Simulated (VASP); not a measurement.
Level of theory: r2SCAN meta-GGA, VASP's PBE PAW potentials (set 64) (plane waves; VASP). For the first row: Numerical set-up: 520 eV cut-off, 8×8×8 Γ-centred mesh, first-order Methfessel-Paxton smearing of 0.10 eV, potentials Cs_sv.

```
system    energy (eV/atom)
--------  ----------------
Cs (bcc)          -25.0118
Cs atom           -24.3600
```

Atoms are spin-polarised in a large box without symmetry, with the spin fixed by Hund's rule, and may not be in the lowest state of each functional; no zero-point energy is added.

The cohesive energy of Cs is the energy of the free atom less that of the crystal per atom: -24.3600 − (-25.0118) = 0.652 eV/atom. Measured: 0.810 eV/atom at 0 K (as given by Daniel Mejia-Rodriguez et al., Physical Review B (2018), arXiv:1807.09216; static lattice: zero-point vibration energy added).

The compound is Cs in the bcc structure.
